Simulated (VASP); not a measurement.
A run of VASP 6.6.1 is set up as follows.

The input INCAR:

```
SYSTEM = SmSF
PREC = Accurate ; ENCUT = 520
EDIFF = 1E-6 ; ISMEAR = 0
SIGMA = 0.05 ; LREAL = .False.
LASPH = .True. ; NELM = 150
ALGO = Normal ; ISIF = 2
LWAVE = .False. ; LCHARG = .False.
ISPIN = 2 ; MAGMOM = 5 -5 0 0 0 0
LORBIT = 11 ; LMAXMIX = 6
LDAU = .True. ; LDAUTYPE = 2
LDAUL = 3 -1 -1 ; LDAUU = 6 0 0
LDAUJ = 0 0 0 ; LDAUPRINT = 1
GGA = PE ; NBANDS = 42
```

The input KPOINTS:

```
regular mesh
0
Gamma
  5 5 3
  0 0 0
```

The input POSCAR:

```
SmSF
1.0
    3.8722998800      0.0000000000      0.0000000000
    0.0000000000      3.8722998800      0.0000000000
    0.0000000000      0.0000000000      6.8754997800
Sm S F
2 2 2
Direct
    0.5000000000      0.0000000000      0.2296000000
    0.0000000000      0.5000000000      0.7704000000
    0.5000000000      0.0000000000      0.6487000000
    0.0000000000      0.5000000000      0.3513000000
    0.0000000000      0.0000000000      0.0000000000
    0.5000000000      0.5000000000      0.0000000000
```

Potentials or basis: VASP PAW PBE potentials, release 64 (Sm, S, F).

Launch:

```console
$ cat potpaw_PBE.64/Sm/POTCAR potpaw_PBE.64/S/POTCAR potpaw_PBE.64/F/POTCAR > POTCAR
$ mpirun -np 1 vasp_std > vasp.out
```

Task: What does it give for the pressure?

Result: 3.2 GPa.

Task: What does it give for the site moments?

Result: Sm +4.93, -4.93; S +0.02, -0.02; F +0.00 μB.

Task: What does it give for the net moment?

Result: 0.00 μB per cell.

Stress tensor (GPa, compression positive):
```
3.47 0.00 0.00
0.00 3.47 0.00
0.00 0.00 2.58
```

Caveat: the magnetic or orbital state may not be the lowest. The state reached can hang on the start; a lower one may exist.

The PBE+U single point behind this (6 atoms in its input) took 4.4 min (wall time) on one MPI rank of AMD EPYC 9R45 (Zen 5). The host was shared with other jobs.
